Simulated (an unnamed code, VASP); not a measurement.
# H18C11O9 (amorphous polycarbonate of ethylene at 300 K) in two plane-wave programs

One calculation is typed for both programs; each brings its own data sets. How far apart do they land? Of the first pair: The structure shown is the start of the unnamed-code relaxation below; VASP solves that cell, so the two are compared at the walk's first step.

Method: plane waves, with VASP 6.6.1 beside it; LDA, in the unnamed code.

## 1. The starting structure

The cell holds 152 atoms: 44 C, 36 O and 72 H. Cell: a = 11.067 Å, b = 10.753 Å, c = 11.284 Å, α = 88.8°, β = 91.8°, γ = 88.8°. As first built, before any earlier steps moved the atoms or strained the cell (in the runner's words): 4 polycarbonate of ethylene chains of 3 units placed at random, at 1.28 g/cm^3; overlaps pushed apart, then 20 ps at 800 K with MMFF94 bonds, angles, torsions, charges and radii (Halgren, J. Comput. Chem. 17, 490 (1996)) in harmonic and 12-6 forms; charges of ions scaled by 0.8. Snapshot after 30 ps at 300 K and fixed volume.

## 2. The unnamed code: relaxation, LDA

The unnamed code runs on its default PAW (the set named soft_2) files.

The two programs are compared at the cell with which this relaxation starts, whose forces are those of its first step.

Contents of input.yaml:

```yaml
crystal:
  lattice:
    - [11.06504, 0.11015, -0.17602]
    - [0.11125, 10.75169, 0.11979]
    - [-0.17778, 0.11979, 11.28177]
  atoms:
    - { symbol: C, position: [0.08624, 0.53586, 0.86845] }
    - { symbol: O, position: [0.09077, 0.46303, 0.76487] }
    - { symbol: C, position: [0.01524, 0.36864, 0.76096] }
    - { symbol: O, position: [0.94679, 0.33693, 0.83762] }
    - { symbol: O, position: [0.02753, 0.31454, 0.65758] }
    - { symbol: C, position: [0.94003, 0.22327, 0.62848] }
    - { symbol: C, position: [0.96487, 0.18097, 0.50732] }
    - { symbol: O, position: [0.0791, 0.11473, 0.51098] }
    - { symbol: C, position: [0.09851, 0.04646, 0.4169] }
    - { symbol: O, position: [0.02889, 0.03471, 0.33312] }
    - { symbol: O, position: [0.20782, 0.9907, 0.4316] }
    - { symbol: C, position: [0.2468, 0.92378, 0.33144] }
    - { symbol: C, position: [0.27929, 0.00842, 0.23129] }
    - { symbol: O, position: [0.38758, 0.07381, 0.25789] }
    - { symbol: C, position: [0.37342, 0.18902, 0.29595] }
    - { symbol: O, position: [0.27735, 0.24187, 0.31374] }
    - { symbol: O, position: [0.48382, 0.23512, 0.30998] }
    - { symbol: C, position: [0.49272, 0.35881, 0.35384] }
    - { symbol: C, position: [0.61005, 0.36683, 0.42514] }
    - { symbol: C, position: [0.72203, 0.37463, 0.35109] }
    - { symbol: H, position: [0.00419, 0.59725, 0.86219] }
    - { symbol: H, position: [0.0842, 0.47665, 0.94931] }
    - { symbol: H, position: [0.16854, 0.59233, 0.86888] }
    - { symbol: H, position: [0.94623, 0.14569, 0.6945] }
    - { symbol: H, position: [0.84736, 0.26556, 0.63029] }
    - { symbol: H, position: [0.97075, 0.26144, 0.44519] }
    - { symbol: H, position: [0.89034, 0.12211, 0.47378] }
    - { symbol: H, position: [0.17351, 0.8624, 0.29967] }
    - { symbol: H, position: [0.32733, 0.86852, 0.36343] }
    - { symbol: H, position: [0.20374, 0.07394, 0.20727] }
[... 116 atom lines left out ...]
    - { symbol: H, position: [0.97618, 0.02992, 0.891] }
    - { symbol: H, position: [0.11375, 0.801, 0.80228] }
    - { symbol: H, position: [0.00494, 0.89272, 0.71978] }
    - { symbol: H, position: [0.25368, 0.98379, 0.81952] }
    - { symbol: H, position: [0.21636, 0.95422, 0.66767] }
    - { symbol: H, position: [0.14438, 0.07937, 0.7389] }
kpoints:
  mp_grid: { grid: [1, 1, 1] }
hamiltonian:
  xc: lda
scf:
  occupations: { method: fixed }
output:
  forces: true
  eigenvalues: true
  stress: true
relax:
  f_tol: 0.05
  max_steps: 70
```

The run is started by

```sh
$ dft run input.yaml --threads 4 --pin off --max-ram 8192MiB --backend cpu --events-out ev --progress --plain --runs-dir out
```

Numbers of over 12 decimals in the logs are rounded to 6 here.

What it wrote:

```text
Warning: output.stress: scf.convergence.dr2_threshold = 1e-7 eV (the SCF's general default) is looser than the 1.08e-8 eV advised for a printed stress (1e-10 eV for each atom of the cell: 152, of which 108 are counted). What an SCF threshold leaves in a stress goes as its square root, and in the free energy as the threshold itself, and one threshold admits the most on a small cell: [figures from the program's tests c [...]
Engine: dft, x86_64-unknown-linux-gnu
Pseudopotentials: kind: paw
Pseudopotential: C, paw, valence charge 4, recommended cutoff 420 eV (normal), C.paw
Pseudopotential: O, paw, valence charge 6, recommended cutoff 420 eV (normal), O.paw
Pseudopotential: H, paw, valence charge 1, recommended cutoff 420 eV (normal), H.paw
Functional definition: SPW92
  exchange = slater_x
  correlation = pw_c
Crystal: 152 atoms, lattice volume = 1341.530 Å³
Basis set: ecut = 420 eV, 26183 PW (Γ)
Bands: 384, of which v1, the nominal top of the filled ones, is band 232 counted from 1 (231 counted from 0)
Symmetry: 1 space group operations
Space group: P1 (ITA 1), of the structure as read, at distance tolerance 1.1e-4 Å
k-points: 1
Non-local potential: C, projectors of the file, l = 0: 2, l = 1: 2, l = 2: 1
Non-local potential: O, projectors of the file, l = 0: 2, l = 1: 2, l = 2: 1
Non-local potential: H, projectors of the file, l = 0: 2, l = 1: 1
PAW form: soft (Blöchl's): semilocal exchange-correlation on the pseudo side does not see the compensation charge
PAW frozen core: C, regenerated for the run's functional, and the local potential with it (the file was generated under x = pbe(κ = 0.804, μ = 0.219515), c = pbe(β = 0.066725))
PAW frozen core: O, regenerated for the run's functional, and the local potential with it (the file was generated under x = pbe(κ = 0.804, μ = 0.219515), c = pbe(β = 0.066725))
PAW one-centre angular grid: C, 110 points (default); XC on 64 Gauss nodes
PAW one-centre angular grid: O, 110 points (default); XC on 64 Gauss nodes
PAW one-centre angular grid: H, 110 points (default); XC on 64 Gauss nodes
Initial density: superposition of atomic densities (neutral atoms: chi_scale 0, normalization atom), corrected by the library's trained network
Initial wavefunctions: pseudopotential atomic-orbital guess
Functional: x = slater, c = lda
SCF iter   1: F=—  HF=-31790.251195 eV  |F-HF|=—  |Δ(HF+E_count)|=         —  Δρ=1.18e-2  dr2=1.44e0  ethr=1.77e-3  ⟨swp⟩=5.0  Hψ=1322  notcnv=0  defer=148
preconditioner: auto → Resta (q_TF=auto, 2.286 Å⁻¹)  ε∞=2.6  [insulator: Δε(μ)=5.712 eV  Ē_g=17.149 eV  n_scr=256 (ndim 8)  ℏωp=21.8 eV  f_vac=0.168  ε∞_Penn≈2.6]
SCF iter   2: F=—  HF=-31789.847697 eV  |F-HF|=—  |Δ(HF+E_count)|=   4.03e-1  Δρ=5.17e-3  dr2=2.77e-1  ethr=3.10e-4  ⟨swp⟩=2.0  Hψ=641  notcnv=0  defer=150
SCF iter   3: F=—  HF=-31789.765928 eV  |F-HF|=—  |Δ(HF+E_count)|=   8.18e-2  Δρ=2.45e-3  dr2=7.31e-2  ethr=5.98e-5  ⟨swp⟩=2.0  Hψ=448  notcnv=0  defer=150
SCF iter   4: F=—  HF=-31789.747614 eV  |F-HF|=—  |Δ(HF+E_count)|=   1.83e-2  Δρ=6.89e-4  dr2=6.24e-3  ethr=1.57e-5  ⟨swp⟩=2.0  Hψ=450  notcnv=0  defer=150
SCF iter   5: F=—  HF=-31789.746275 eV  |F-HF|=—  |Δ(HF+E_count)|=   1.34e-3  Δρ=3.25e-4  dr2=1.22e-3  ethr=1.35e-6  ⟨swp⟩=2.0  Hψ=591  notcnv=0  defer=150
SCF iter   6: F=—  HF=-31789.746294 eV  |F-HF|=—  |Δ(HF+E_count)|=   1.85e-5  Δρ=9.44e-5  dr2=1.47e-4  ethr=2.62e-7  ⟨swp⟩=2.0  Hψ=441  notcnv=0  defer=150
SCF iter   7: F=-31789.746311 eV  HF=-31789.746309 eV  |F-HF|=1.55e-6  |Δ(HF+E_count)|=   1.59e-5  Δρ=2.85e-5  dr2=1.20e-5  ethr=1.35e-8  ⟨swp⟩=14.0  Hψ=2695  notcnv=0
SCF 1 converged in 7 iterations: F = -31789.746311 eV  dr2 = 1.20e-5
  greatest PAW one-centre occupation: 0.873 electrons in one spin orbital (limit 2), on the O atom at site 47 (counted from 0), in its partial waves of l = 0
[...]
- { symbol: O, position: [0.420926, 0.754209, 0.186182] }
    - { symbol: C, position: [0.506592, 0.706648, 0.259780] }
    - { symbol: O, position: [0.569273, 0.616494, 0.241413] }
    - { symbol: O, position: [0.510847, 0.773731, 0.357075] }
    - { symbol: C, position: [0.603163, 0.733612, 0.441441] }
    - { symbol: C, position: [0.728074, 0.761733, 0.402689] }
    - { symbol: O, position: [0.760879, 0.884859, 0.431002] }
    - { symbol: C, position: [0.729380, 0.979529, 0.357345] }
    - { symbol: O, position: [0.741172, 0.085606, 0.387459] }
    - { symbol: O, position: [0.688773, 0.943163, 0.252887] }
    - { symbol: C, position: [0.664129, 0.041393, 0.166541] }
    - { symbol: C, position: [0.588460, 0.990894, 0.067451] }
    - { symbol: C, position: [0.643528, 0.877420, 0.012554] }
    - { symbol: H, position: [0.394153, 0.826030, 0.585896] }
    - { symbol: H, position: [0.400953, 0.662897, 0.550015] }
    - { symbol: H, position: [0.261077, 0.749927, 0.527604] }
    - { symbol: H, position: [0.396252, 0.861879, 0.973907] }
    - { symbol: H, position: [0.253053, 0.810104, 0.031391] }
    - { symbol: H, position: [0.495171, 0.661258, 0.045454] }
    - { symbol: H, position: [0.352477, 0.606600, 0.091952] }
    - { symbol: H, position: [0.583736, 0.786449, 0.521649] }
    - { symbol: H, position: [0.595410, 0.632654, 0.458695] }
    - { symbol: H, position: [0.793106, 0.700137, 0.452644] }
    - { symbol: H, position: [0.737831, 0.745057, 0.307413] }
    - { symbol: H, position: [0.751576, 0.074210, 0.135056] }
    - { symbol: H, position: [0.619365, 0.119056, 0.211013] }
    - { symbol: H, position: [0.576531, 0.066960, 0.000431328] }
    - { symbol: H, position: [0.498002, 0.971358, 0.101299] }
    - { symbol: H, position: [0.652947, 0.798297, 0.076350] }
    - { symbol: H, position: [0.734996, 0.895717, 0.981454] }
    - { symbol: H, position: [0.588818, 0.847689, 0.935269] }
    - { symbol: C, position: [0.711009, 0.932278, 0.716747] }
    - { symbol: O, position: [0.633788, 0.037120, 0.732617] }
    - { symbol: C, position: [0.542359, 0.047967, 0.654918] }
    - { symbol: O, position: [0.521805, 0.980151, 0.572822] }
    - { symbol: O, position: [0.476254, 0.147943, 0.680755] }
    - { symbol: C, position: [0.378084, 0.174778, 0.599365] }
    - { symbol: C, position: [0.318202, 0.293118, 0.633773] }
    - { symbol: O, position: [0.396418, 0.394623, 0.612075] }
    - { symbol: C, position: [0.449230, 0.444803, 0.705718] }
    - { symbol: O, position: [0.426524, 0.426198, 0.808236] }
    - { symbol: O, position: [0.532488, 0.522347, 0.666543] }
    - { symbol: C, position: [0.605584, 0.579200, 0.755061] }
    - { symbol: C, position: [0.723339, 0.510752, 0.775814] }
    - { symbol: O, position: [0.790680, 0.502468, 0.670536] }
    - { symbol: C, position: [0.864421, 0.596458, 0.650362] }
    - { symbol: O, position: [0.873993, 0.688145, 0.709724] }
    - { symbol: O, position: [0.925307, 0.571789, 0.554291] }
    - { symbol: C, position: [0.016153, 0.659650, 0.525712] }
    - { symbol: C, position: [0.072351, 0.617887, 0.413882] }
    - { symbol: C, position: [0.143535, 0.497195, 0.429248] }
    - { symbol: H, position: [0.660241, 0.846389, 0.730767] }
    - { symbol: H, position: [0.747299, 0.933412, 0.626880] }
    - { symbol: H, position: [0.783447, 0.935885, 0.785233] }
    - { symbol: H, position: [0.413051, 0.181975, 0.509058] }
    - { symbol: H, position: [0.312410, 0.098946, 0.599766] }
    - { symbol: H, position: [0.295106, 0.292022, 0.728158] }
[...]
- { symbol: C, position: [0.963198, 0.167643, 0.095061] }
    - { symbol: O, position: [0.087329, 0.165677, 0.066564] }
    - { symbol: C, position: [0.143445, 0.272292, 0.076873] }
    - { symbol: O, position: [0.100366, 0.369183, 0.110035] }
    - { symbol: O, position: [0.256443, 0.254461, 0.043204] }
    - { symbol: C, position: [0.332047, 0.358724, 0.053212] }
    - { symbol: C, position: [0.458020, 0.310823, 0.034887] }
    - { symbol: O, position: [0.533885, 0.414828, 0.047921] }
    - { symbol: C, position: [0.651194, 0.387257, 0.048586] }
    - { symbol: O, position: [0.695024, 0.284027, 0.041196] }
    - { symbol: O, position: [0.712075, 0.491691, 0.058463] }
    - { symbol: C, position: [0.839814, 0.473204, 0.071517] }
    - { symbol: C, position: [0.894711, 0.589659, 0.113689] }
    - { symbol: O, position: [0.877195, 0.686852, 0.026765] }
    - { symbol: C, position: [0.968501, 0.763769, 0.013846] }
    - { symbol: O, position: [0.067436, 0.752724, 0.062269] }
    - { symbol: O, position: [0.931985, 0.854365, 0.939041] }
    - { symbol: C, position: [0.021938, 0.938622, 0.901981] }
    - { symbol: C, position: [0.077191, 0.896499, 0.789669] }
    - { symbol: C, position: [0.177025, 0.981349, 0.753732] }
[...]
- { symbol: H, position: [0.851655, 0.620112, 0.195682] }
    - { symbol: H, position: [0.090692, 0.947657, 0.974184] }
    - { symbol: H, position: [0.974703, 0.029624, 0.889309] }
    - { symbol: H, position: [0.112509, 0.800282, 0.803671] }
    - { symbol: H, position: [0.00580318, 0.891586, 0.719305] }
    - { symbol: H, position: [0.250887, 0.982631, 0.821711] }
    - { symbol: H, position: [0.215822, 0.952697, 0.669535] }
    - { symbol: H, position: [0.143945, 0.078220, 0.739540] }
```

It took 47 s on 4 threads of Intel Xeon Platinum 8375C at 2.90GHz (Ice Lake), shared host; peak memory 1.7 GiB.

In the SCF lines HF is the Harris–Foulkes energy and dr2 the Hartree energy of the density residual, in eV; the loop may stop once dr2 is under the threshold and the program's other checks hold. Hψ counts applications of the Hamiltonian.

## 3. VASP: single point, LDA, start cell, pair 1

The same cell, functional (in two slightly different forms) and mesh now go to VASP, with its own data sets.

Lines of VASP's logs that name or quote its potential files are left out.

Contents of INCAR:

```
SYSTEM = H18C11O9
PREC = Accurate
ENCUT = 520
EDIFF = 1E-06
NELM = 120
ISMEAR = 0
SIGMA = 0.01
LREAL = Auto
ALGO = Normal
GGA = CA
NBANDS = 338
LORBIT = 11
LWAVE = .FALSE.
LCHARG = .FALSE.
ISIF = 2
LASPH = .TRUE.
GGA_COMPAT = .FALSE.
EFERMI = MIDGAP
```

Contents of POSCAR:

```
H18C11O9
1.0
   11.0650400000      0.1101500000     -0.1760200000
    0.1112500000     10.7516900000      0.1197900000
   -0.1777800000      0.1197900000     11.2817700000
C O H
44 36 72
Direct
    0.0862427549      0.5358569994      0.8684532781
    0.0152438154      0.3686364636      0.7609643039
    0.9400319570      0.2232737713      0.6284757144
    0.9648729825      0.1809713148      0.5073191874
    0.0985127974      0.0464585857      0.4169004464
    0.2468000077      0.9237814976      0.3314357545
    0.2792924270      0.0084200527      0.2312892760
    0.3734180735      0.1890229032      0.2959540919
    0.4927219309      0.3588124406      0.3538404676
    0.6100539471      0.3668330246      0.4251406267
    0.7220343642      0.3746304865      0.3510899001
    0.3440973695      0.7392508311      0.5827022854
    0.3634677853      0.7587888628      0.7880573954
    0.3417232548      0.7815988474      0.9929933336
    0.4067283709      0.6907804771      0.0771460271
    0.5074470928      0.7061482628      0.2597669813
    0.6051433613      0.7327388737      0.4412909096
    0.7308880287      0.7622717776      0.4022275206
    0.7288629559      0.9801530716      0.3574068538
    0.6624911686      0.0420893957      0.1669126216
    0.5872289854      0.9910584222      0.0673161355
    0.6448698619      0.8790108404      0.0118166994
    0.7149743434      0.9321469770      0.7161720100
    0.5446554700      0.0476008072      0.6537864320
    0.3789911088      0.1744059575      0.5976737627
    0.3176789795      0.2921724797      0.6324378633
    0.4480364632      0.4447923125      0.7060666639
    0.6050031631      0.5797670224      0.7570214927
    0.7243756785      0.5120972437      0.7780215762
    0.8661925832      0.5973160443      0.6514061827
[... 116 atom lines left out ...]
    0.9761801701      0.0299246926      0.8909987134
    0.1137473512      0.8009964264      0.8022828374
    0.0049388119      0.8927185529      0.7197833828
    0.2536771044      0.9837883630      0.8195171711
    0.2163608039      0.9542209549      0.6676680787
    0.1443764850      0.0793720841      0.7389004710
```

Contents of KPOINTS:

```
Automatic mesh
0
Gamma
1 1 1
0 0 0
```

PAW data sets: C, O and H (LDA family, release 64).

The run is started by

```sh
$ export OMP_NUM_THREADS=4
$ mpirun -np 1 vasp_gam
```

What it wrote:

```text
[banner, memory and clock lines left out]
running    1 mpi-ranks, on    1 nodes
[...]
Offloading initialized ...    1 GPUs detected
[...]
LDA part: xc-table for (Slater(with rela. corr.)+CA(PZ))
 , standard interpolation
 POSCAR, INCAR and KPOINTS ok, starting setup
[...]
entering main loop
       N       E                     dE             d eps       ncg     rms          rms(c)
DAV:   1     0.347333455941E+04    0.34733E+04   -0.26242E+05   684   0.132E+03
DAV:   2    -0.695122959295E+03   -0.41685E+04   -0.39561E+04   846   0.322E+02
DAV:   3    -0.104552481330E+04   -0.35040E+03   -0.34696E+03   840   0.957E+01
DAV:   4    -0.105295402228E+04   -0.74292E+01   -0.73996E+01   848   0.152E+01
[...]
DAV:  16    -0.975468705129E+03    0.23366E-04   -0.22372E-05   832   0.264E-02    0.694E-03
DAV:  17    -0.975468701255E+03    0.38735E-05   -0.29408E-05   840   0.174E-02    0.491E-03
DAV:  18    -0.975468701277E+03   -0.21715E-07   -0.79602E-06   840   0.667E-03
   1 F= -.97546870E+03 E0= -.97546870E+03  d E =0.000000E+00
```

Parts of OUTCAR (step 3):

```text
  FREE ENERGIE OF THE ION-ELECTRON SYSTEM (eV)
  ---------------------------------------------------
  free  energy   TOTEN  =      -975.4687012768 eV

  energy  without entropy=     -975.4687012768  energy(sigma->0) =     -975.46870128
```

The run ends at a pressure of -0.50 GPa, with forces up to 0.58 eV/Å.

(Continued in part 2 of 2.)

[Lines on the potential files, build, host, timing and source positions are cut from VASP's logs without a mark.]

[Logs are printed without paths, hosts, clocks, repeated set-up lines and the standing remarks that a program may print on its own settings, such as how far it seeks lower states.]

[Hosts, paths, dates, database ids (printed as entryN), source tags and the programs' standing remarks are cut or masked in the printed files.]

[VASP runs that did not converge can be left out without a line of their own.]

[The MMFF94 radii named for the starting cell were scaled by 0.96; in molecules described by MMFF94, hydrogen bound to N, O or S took a small fixed 12-6 site in their place.]
